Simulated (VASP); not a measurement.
The system is ScGa3.

```
CELL_PARAMETERS angstrom
4.09500 0.00000 0.00000
0.00000 4.09500 0.00000
0.00000 0.00000 4.09500
ATOMIC_POSITIONS crystal
Ga 0.50000 0.50000 0.00000
Ga 0.50000 0.00000 0.50000
Ga 0.00000 0.50000 0.50000
Sc 0.00000 0.00000 0.00000
```

Base run:

| Quantity | Value |
| --- | --- |
| Program | VASP 6.6.1 |
| Functional | PBE |
| Potentials or basis | VASP PAW PBE potentials, release 64 (Ga_h, Sc_sv) |
| Cutoff | 900 eV |
| k mesh | 7 × 7 × 7 |
| Occupations | fermi-dirac, width 0.05 eV |
| Spin | no spin polarisation |

Its results: pressure 1.5 GPa.

The run is repeated on the same cell with these changes: functional from PBE to SCAN; potentials or basis from VASP PAW PBE potentials, release 64 (Ga_h, Sc_sv) to VASP PAW PBE potentials, release 64 (Ga_d, Sc_sv); cutoff from 900 eV to 520 eV. What comes out?

Pressure -1.3 GPa.

Caveats: the PAW data sets were made with another functional, which shifts forces and pressure a little (some runs).

Time and hardware: of two timed runs behind this (inputs of 4 atoms), the shorter took 2.5 min of wall time and the longer 6.5 min, on one MPI rank of AMD EPYC 9R45 (Zen 5) or Intel Xeon Platinum 8559C (Emerald Rapids). The hosts were shared with other jobs.
